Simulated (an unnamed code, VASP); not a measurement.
**NaRh2O4 (Pnma) in two plane-wave programs**

One calculation is typed for both programs; each brings its own data sets. How far apart do they land? The structure shown is the start of the unnamed-code relaxation below; VASP solves that cell, so the two are compared at the walk's first step.

Program: the unnamed code. Level of theory: plane waves, with VASP 6.6.1 beside it; LDA. Results are calculated unless marked as measured.

### 1. Set-up

Symmetry: Pnma, No. 62, orthorhombic system. Conventional cell: a = 8.987 Å, b = 3.056 Å, c = 10.674 Å, α = 90.00°, β = 90.00°, γ = 90.00°. Nearest to Na lie 8 O at 2.36 to 2.51 Å. Nearest to Rh lie 6 O at 1.98 to 2.04 Å. Nearest to Rh lie 6 O at 1.99 to 2.04 Å. Nearest to O lie 3 Rh at 2.04 Å and 2 Na at 2.49 Å. Nearest to O lie 3 Rh at 2.03 to 2.04 Å and 2 Na at 2.36 Å. Nearest to O lie 3 Rh at 1.98 to 1.99 Å and 2 Na at 2.49 to 2.51 Å. Farther neighbours and most contacts between anions are not listed.

### 2. The unnamed code: relaxation, LDA

The unnamed code runs on its default PAW (the set named soft_2) files.

The two programs are compared at the cell with which this relaxation starts, whose forces are those of its first step.

input.yaml reads:

```yaml
crystal:
  lattice:
    - [8.9873291, 0.0, 0.0]
    - [0.0, 3.0557521, 0.0]
    - [0.0, 0.0, 10.6737438]
  atoms:
    - { symbol: Na, position: [0.23772365, 0.75, 0.84391745] }
    - { symbol: Na, position: [0.76227635, 0.25, 0.15608255] }
    - { symbol: Na, position: [0.73772365, 0.75, 0.65608255] }
    - { symbol: Na, position: [0.26227635, 0.25, 0.34391745] }
    - { symbol: Rh, position: [0.5871717, 0.75, 0.39743531], spin: 0.5 }
    - { symbol: Rh, position: [0.4128283, 0.25, 0.60256469], spin: 0.5 }
    - { symbol: Rh, position: [0.0871717, 0.75, 0.10256469], spin: 0.5 }
    - { symbol: Rh, position: [0.9128283, 0.25, 0.89743531], spin: 0.5 }
    - { symbol: Rh, position: [0.55622717, 0.75, 0.88272932], spin: 0.5 }
    - { symbol: Rh, position: [0.44377283, 0.25, 0.11727068], spin: 0.5 }
    - { symbol: Rh, position: [0.05622717, 0.75, 0.61727068], spin: 0.5 }
    - { symbol: Rh, position: [0.94377283, 0.25, 0.38272932], spin: 0.5 }
    - { symbol: O, position: [0.80284471, 0.75, 0.33676483] }
    - { symbol: O, position: [0.19715529, 0.25, 0.66323517] }
    - { symbol: O, position: [0.30284471, 0.75, 0.16323517] }
    - { symbol: O, position: [0.69715529, 0.25, 0.83676483] }
    - { symbol: O, position: [0.88262191, 0.75, 0.02134501] }
    - { symbol: O, position: [0.11737809, 0.25, 0.97865499] }
    - { symbol: O, position: [0.38262191, 0.75, 0.47865499] }
    - { symbol: O, position: [0.61737809, 0.25, 0.52134501] }
    - { symbol: O, position: [0.46823386, 0.75, 0.71166151] }
    - { symbol: O, position: [0.53176614, 0.25, 0.28833849] }
    - { symbol: O, position: [0.96823386, 0.75, 0.78833849] }
    - { symbol: O, position: [0.03176614, 0.25, 0.21166151] }
    - { symbol: O, position: [0.58317113, 0.75, 0.07053261] }
    - { symbol: O, position: [0.41682887, 0.25, 0.92946739] }
    - { symbol: O, position: [0.08317113, 0.75, 0.42946739] }
    - { symbol: O, position: [0.91682887, 0.25, 0.57053261] }
magnetization:
  spin_polarized: true
basis:
  ecutwfc: 420
  xc_grid: 2
hamiltonian:
  xc: lda
kpoints:
  mp_grid: { grid: [5, 13, 4] }
scf:
  occupations: { method: fermi_dirac, width: 0.05 }
  max_iter: 150
output:
  forces: true
  stress: true
relax:
  f_tol: 0.01
  max_steps: 60
  cell: {}
checkpoint:
  write: "../lda.run"
  compress: false
  write_wavefunctions: false
  write_every: 100000
```

On the command line:

```
dft run input.yaml --threads 4 --pin off --max-ram 5652MiB --backend cpu --events-out ev --progress --plain --runs-dir out
```

Numbers of over 12 decimals in the logs are rounded to 6 here.

What it wrote:

```text
Engine: dft, x86_64-unknown-linux-gnu
Pseudopotentials: kind: paw
Pseudopotential: Na, paw, valence charge 9, recommended cutoff 420 eV (normal), Na.paw
Pseudopotential: Rh, paw, valence charge 17, recommended cutoff 420 eV (normal), Rh.paw
Pseudopotential: O, paw, valence charge 6, recommended cutoff 420 eV (normal), O.paw
Functional definition: SPW92
  exchange = slater_x
  correlation = pw_c
Crystal: 28 atoms, lattice volume = 293.134 Å³
Basis set: ecut = 420 eV, 5711 PW (Γ), exchange–correlation on 128×48×144 points (8 copies of the dense FFT grid, shifted against one another)
Bands: 164, of which v1, the nominal top of the filled ones, is band 134 counted from 1 (133 counted from 0)
Symmetry: 8 space group operations
Space group: Pnma (ITA 62), of the structure as read, at distance tolerance 6.6e-5 Å
Magnetic group: BNS 62.441 (UNI 539), of the structure as read, at distance tolerance 6.6e-5 Å
k-points: 63 of 260
Non-local potential: Na, projectors of the file, l = 0: 3, l = 1: 2, l = 2: 1
Non-local potential: Rh, projectors of the file, l = 0: 3, l = 1: 2, l = 2: 2, l = 3: 1
Non-local potential: O, projectors of the file, l = 0: 2, l = 1: 2, l = 2: 1
PAW form: soft (Blöchl's): semilocal exchange-correlation on the pseudo side does not see the compensation charge
PAW frozen core: Na, regenerated for the run's functional, and the local potential with it (the file was generated under x = pbe(κ = 0.804, μ = 0.219515), c = pbe(β = 0.066725))
PAW frozen core: Rh, regenerated for the run's functional, and the local potential with it (the file was generated under x = pbe(κ = 0.804, μ = 0.219515), c = pbe(β = 0.066725))
PAW frozen core: O, regenerated for the run's functional, and the local potential with it (the file was generated under x = pbe(κ = 0.804, μ = 0.219515), c = pbe(β = 0.066725))
PAW one-centre angular grid: Na, 110 points (default); XC on 64 Gauss nodes
PAW one-centre angular grid: Rh, 590 points (default); XC on 64 Gauss nodes
PAW one-centre angular grid: O, 110 points (default); XC on 64 Gauss nodes
Initial density: superposition of atomic densities (chi_scale 0.1, normalization cell, long waves kept (reshape's long-wave potential 0.05 eV rms))
Starting moments: Σ|m| = 4 μB on 8 of 28 sites
Initial wavefunctions: pseudopotential atomic-orbital guess
Functional: x = slater, c = lda
SCF iter   1: F=—  HF=-64973.807175 eV  |F-HF|=—  |Δ(HF+E_count)|=         —  Δρ=6.53e-2 (↑6.53e-2 ↓5.82e-2)  dr2=1.83e1  dr2_m=2.98e-1  M=3.281 μB ∫|m|=3.386 μB  β_m=0.30  ethr=3.10e-3  ⟨swp⟩=5.9  Hψ=67998  notcnv=0  defer=450
Mixer restart at iter 1: flushing history
preconditioner: auto → Kerker (q_TF=auto, 2.688 Å⁻¹)  [metal: Δε(μ)=0.000 eV  Ē_g=13.676 eV  σ=0.050 eV  W_gap=0.00  n_scr=92 (ndim 8)  ℏωp=30.4 eV  f_vac=0.000  D(μ)=12.69/eV (n_scr^D=114)]
spin=Collinear: Kerker preconditioning applied to the charge; magnetization (m = ρ↑ − ρ↓) channel mixes plain (no charge-response kernel on spin).
SCF iter   2: F=—  HF=-64972.882646 eV  |F-HF|=—  |Δ(HF+E_count)|=   9.25e-1  Δρ=4.74e-2 (↑4.74e-2 ↓4.21e-2)  dr2=1.13e1  dr2_m=1.59e-1  M=3.136 μB ∫|m|=3.229 μB  β_m=0.65  ethr=3.10e-3  ⟨swp⟩=2.0  Hψ=26678  notcnv=0  defer=2488
SCF iter   3: F=—  HF=-64970.510224 eV  |F-HF|=—  |Δ(HF+E_count)|=    2.37e0  Δρ=7.30e-3 (↑6.73e-3 ↓7.30e-3)  dr2=1.37e0  dr2_m=1.73e-2  M=2.513 μB ∫|m|=2.586 μB  β_m=0.80  ethr=3.10e-3  ⟨swp⟩=2.0  Hψ=34304  notcnv=0  defer=2488
SCF iter   4: F=—  HF=-64970.209772 eV  |F-HF|=—  |Δ(HF+E_count)|=   3.00e-1  Δρ=7.16e-3 (↑6.47e-3 ↓7.16e-3)  dr2=6.59e-1  dr2_m=1.61e-2  M=2.063 μB ∫|m|=2.122 μB  β_m=0.82  ethr=5.10e-4  ⟨swp⟩=2.5  Hψ=30053  notcnv=0  defer=2474
SCF iter   5: F=—  HF=-64970.077977 eV  |F-HF|=—  |Δ(HF+E_count)|=   1.32e-1  Δρ=4.61e-3 (↑4.61e-3 ↓4.15e-3)  dr2=2.42e-1  dr2_m=5.26e-3  M=1.729 μB ∫|m|=1.777 μB  β_m=0.79  ethr=2.46e-4  ⟨swp⟩=2.0  Hψ=32053  notcnv=0  defer=2474
SCF iter   6: F=—  HF=-64970.032820 eV  |F-HF|=—  |Δ(HF+E_count)|=         —  Δρ=3.30e-3 (↑3.04e-3 ↓3.30e-3)  dr2=2.57e-2  dr2_m=2.29e-2  M=1.037 μB ∫|m|=1.079 μB  β_m=0.79  ethr=9.03e-5  ⟨swp⟩=2.0  Hψ=28234  notcnv=0  defer=2474
SCF iter   7: F=—  HF=-64970.030214 eV  |F-HF|=—  |Δ(HF+E_count)|=   2.61e-3  Δρ=1.89e-3 (↑1.89e-3 ↓1.65e-3)  dr2=5.67e-3  dr2_m=6.55e-3  M=0.759 μB ∫|m|=0.789 μB  β_m=0.89  ethr=9.60e-6  ⟨swp⟩=2.0  Hψ=30932  notcnv=0  defer=2474
SCF iter   8: F=—  HF=-64970.034537 eV  |F-HF|=—  |Δ(HF+E_count)|=   4.32e-3  Δρ=1.79e-3 (↑1.37e-3 ↓1.79e-3)  dr2=1.16e-2  dr2_m=4.26e-3  M=0.554 μB ∫|m|=0.576 μB  β_m=0.95  ethr=2.11e-6  ⟨swp⟩=2.0  Hψ=32051  notcnv=0  defer=2474
SCF iter   9: F=—  HF=-64970.034262 eV  |F-HF|=—  |Δ(HF+E_count)|=   2.76e-4  Δρ=6.97e-4 (↑6.97e-4 ↓6.61e-4)  dr2=1.21e-3  dr2_m=9.11e-4  M=0.281 μB ∫|m|=0.292 μB  β_m=0.97  ethr=2.11e-6  ⟨swp⟩=2.0  Hψ=32157  notcnv=0  defer=2471
[...]
SCF iter   7: F=—  HF=-64970.448567 eV  |F-HF|=—  |Δ(HF+E_count)|=  2.11e-10  Δρ=9.05e-8 (↑9.05e-8 ↓8.25e-8)  dr2=2.41e-10  dr2_m=9.88e-13  M=0.000 μB ∫|m|=0.000 μB  β_m=0.88  ethr=1.00e-12  ⟨swp⟩=1.3  Hψ=20756  notcnv=0
[...]
basis re-selected at this cell: Δ(F+E_penalty+E_count) = +2.930e-3 eV, ΔP = -0.009 GPa vs the last step (what re-selecting the basis moved, of the pressure what is left beyond the Pulay correction that the steps carried, after the strain that the cell walked since its last selection, with what the two solves' SCF thresholds leave and, on support functions, any second-order correction that the steps lacked; it is no m [...]
SCF converged after 10 iterations
Magnetization: 0.0000 μB (134.0000 up, 134.0000 down)
Absolute magnetization: 0.0000 μB (∫|ρ↑−ρ↓|, with the PAW one-centre terms)
Spin contamination: 0.0000 ħ² per cell (⟨S²⟩ above its minimum at these occupations)
Per-site moments (μB) at R_I (Å): [(3.2921572766950923e-10, 0.964500), (3.2921585648910757e-10, 0.964500), (3.2921581977240913e-10, 0.964500), (3.2921588846834375e-10, 0.964500), (8.016265252009256e-8, 0.809648), (8.016265248938603e-8, 0.809648), (8.016265274806622e-8, 0.809648), (8.01626526889419e-8, 0.809648), (5.248599684546591e-8, 0.811588), (5.24859968650485e-8, 0.811588), (5.248599699784898e-8, 0.811588), (5.24 [...]
Free energy (F): -64970.448567 eV
Harris-Foulkes:  -64970.448567 eV  (|F-HF|=1.16e-10)
Internal energy: -64970.307108 eV  (E = F + TS)
E sigma→0 (E₀):  -64970.377837 eV
Entropy (-TS):   -0.141459 eV (-5.052 meV/atom)
Fermi energy:    12.805515 eV
--- Per-component energies (eV) ---
  E_band       = -2213.676549
  E_kinetic    = 7854.962482
  E_local      = -25481.348020  (includes V_loc(G=0)·N_el)
  E_nonlocal   = 4149.806579
  E_hartree    = 9050.751874
  E_xc         = -3071.607185
  E_vxc        = -3907.863823  (∫ρ·V_xc dr)
  E_paw        = -31036.804743  (= ΣΔE_a)
  E_vpaw       = -2930.785676  (= ΣTr[D̂ρ^β])
  E_aug_tail   = 0.048072  (compensation charges beyond the density's cutoff)
  E_ewald      = -26443.210329
  E_core_change = 7.094161  (= ΣΔE_core)
  E_smearing   = -0.141459  (= −TS)
  E_closure    = 0.000000  (closes the sum)
  Σ components = -64970.448567   (vs F -64970.448567, Δ=0.00e0)
--- Forces (eV/Å), atoms counted from 1 ---
  atom   1  Na     0.00030341    -0.00000000     0.00141939
  atom   2  Na    -0.00030341    -0.00000000    -0.00141939
  atom   3  Na     0.00030341     0.00000000    -0.00141939
  atom   4  Na    -0.00030341    -0.00000000     0.00141939
  atom   5  Rh    -0.00044560    -0.00000000     0.00205673
  atom   6  Rh     0.00044560     0.00000000    -0.00205673
  atom   7  Rh    -0.00044560    -0.00000000    -0.00205673
  atom   8  Rh     0.00044560     0.00000000     0.00205673
  atom   9  Rh    -0.00304576     0.00000000     0.00071423
  atom  10  Rh     0.00304576    -0.00000000    -0.00071423
  atom  11  Rh    -0.00304576     0.00000000    -0.00071423
  atom  12  Rh     0.00304576     0.00000000     0.00071423
  atom  13  O     -0.00093694     0.00000000     0.00045237
  atom  14  O      0.00093694    -0.00000000    -0.00045237
  atom  15  O     -0.00093694     0.00000000    -0.00045237
  atom  16  O      0.00093694    -0.00000000     0.00045237
  atom  17  O     -0.00072578    -0.00000000    -0.00127577
  atom  18  O      0.00072578     0.00000000     0.00127577
  atom  19  O     -0.00072578     0.00000000     0.00127577
  atom  20  O      0.00072578    -0.00000000    -0.00127577
  atom  21  O      0.00075729     0.00000000     0.00190792
  atom  22  O     -0.00075729    -0.00000000    -0.00190792
  atom  23  O      0.00075729     0.00000000    -0.00190792
  atom  24  O     -0.00075729    -0.00000000     0.00190792
  atom  25  O      0.00119931     0.00000000     0.00124819
  atom  26  O     -0.00119931     0.00000000    -0.00124819
  atom  27  O      0.00119931     0.00000000    -0.00124819
  atom  28  O     -0.00119931     0.00000000     0.00124819
  max |Σ_I F_I| component: 1.07e-17 eV/Å
--- Stress (GPa, compression-positive) ---
       -0.015690       0.000000      -0.000000
        0.000000      -0.027148       0.000000
       -0.000000       0.000000      -0.007327
  P = ⅓ Tr σ = -0.0167 GPa (-0.167 kbar)
--- Relaxed structure (6 steps of the walk, 6 accepted, 2 SCFs on fresh bases) ---
  F+E_penalty+E_count = -64970.44856688 eV   max|allowed force component| = 3.046e-3 eV/Å   (the final SCF, on the basis selected at the relaxed cell)
  cell:  # Å, volume = 281.3360 Å³
    - [8.786586, 0, 1.5189842334981208e-17]
    - [0, 3.024301, 0]
    - [1.8040118887599562e-17, 0, 10.587173]
  atoms:
    - { symbol: Na, position: [0.235823, 0.750000, 0.843779] }
    - { symbol: Na, position: [0.764177, 0.250000, 0.156221] }
    - { symbol: Na, position: [0.735823, 0.750000, 0.656221] }
    - { symbol: Na, position: [0.264177, 0.250000, 0.343779] }
    - { symbol: Rh, position: [0.587876, 0.750000, 0.396776] }
    - { symbol: Rh, position: [0.412124, 0.250000, 0.603224] }
    - { symbol: Rh, position: [0.087876, 0.750000, 0.103224] }
    - { symbol: Rh, position: [0.912124, 0.250000, 0.896776] }
    - { symbol: Rh, position: [0.555845, 0.750000, 0.882846] }
    - { symbol: Rh, position: [0.444155, 0.250000, 0.117154] }
    - { symbol: Rh, position: [0.055845, 0.750000, 0.617154] }
    - { symbol: Rh, position: [0.944155, 0.250000, 0.382846] }
    - { symbol: O, position: [0.804495, 0.750000, 0.338342] }
    - { symbol: O, position: [0.195505, 0.250000, 0.661658] }
    - { symbol: O, position: [0.304495, 0.750000, 0.161658] }
    - { symbol: O, position: [0.695505, 0.250000, 0.838342] }
    - { symbol: O, position: [0.883528, 0.750000, 0.019973] }
    - { symbol: O, position: [0.116472, 0.250000, 0.980027] }
    - { symbol: O, position: [0.383528, 0.750000, 0.480027] }
    - { symbol: O, position: [0.616472, 0.250000, 0.519973] }
    - { symbol: O, position: [0.465543, 0.750000, 0.712791] }
    - { symbol: O, position: [0.534457, 0.250000, 0.287209] }
    - { symbol: O, position: [0.965543, 0.750000, 0.787209] }
    - { symbol: O, position: [0.034457, 0.250000, 0.212791] }
    - { symbol: O, position: [0.583273, 0.750000, 0.069352] }
    - { symbol: O, position: [0.416727, 0.250000, 0.930648] }
    - { symbol: O, position: [0.083273, 0.750000, 0.430648] }
    - { symbol: O, position: [0.916727, 0.250000, 0.569352] }
```

The job ended after 12 min (4 threads of Intel Xeon Platinum 8488C (Sapphire Rapids), shared host; peak memory 4 GiB).

In the SCF lines HF is the Harris–Foulkes energy and dr2 the Hartree energy of the density residual, in eV; the loop may stop once dr2 is under the threshold and the program's other checks hold. Hψ counts applications of the Hamiltonian.

(Part 1 of 2 ends here.)

[Lines on the potential files, build, host, timing and source positions are cut from VASP's logs without a mark.]

[Logs are printed without paths, hosts, clocks, repeated set-up lines and the standing remarks that a program may print on its own settings, such as how far it seeks lower states.]

[Hosts, paths, dates, database ids (printed as entryN), source tags and the programs' standing remarks are cut or masked in the printed files.]

[VASP runs that did not converge can be left out without a line of their own.]
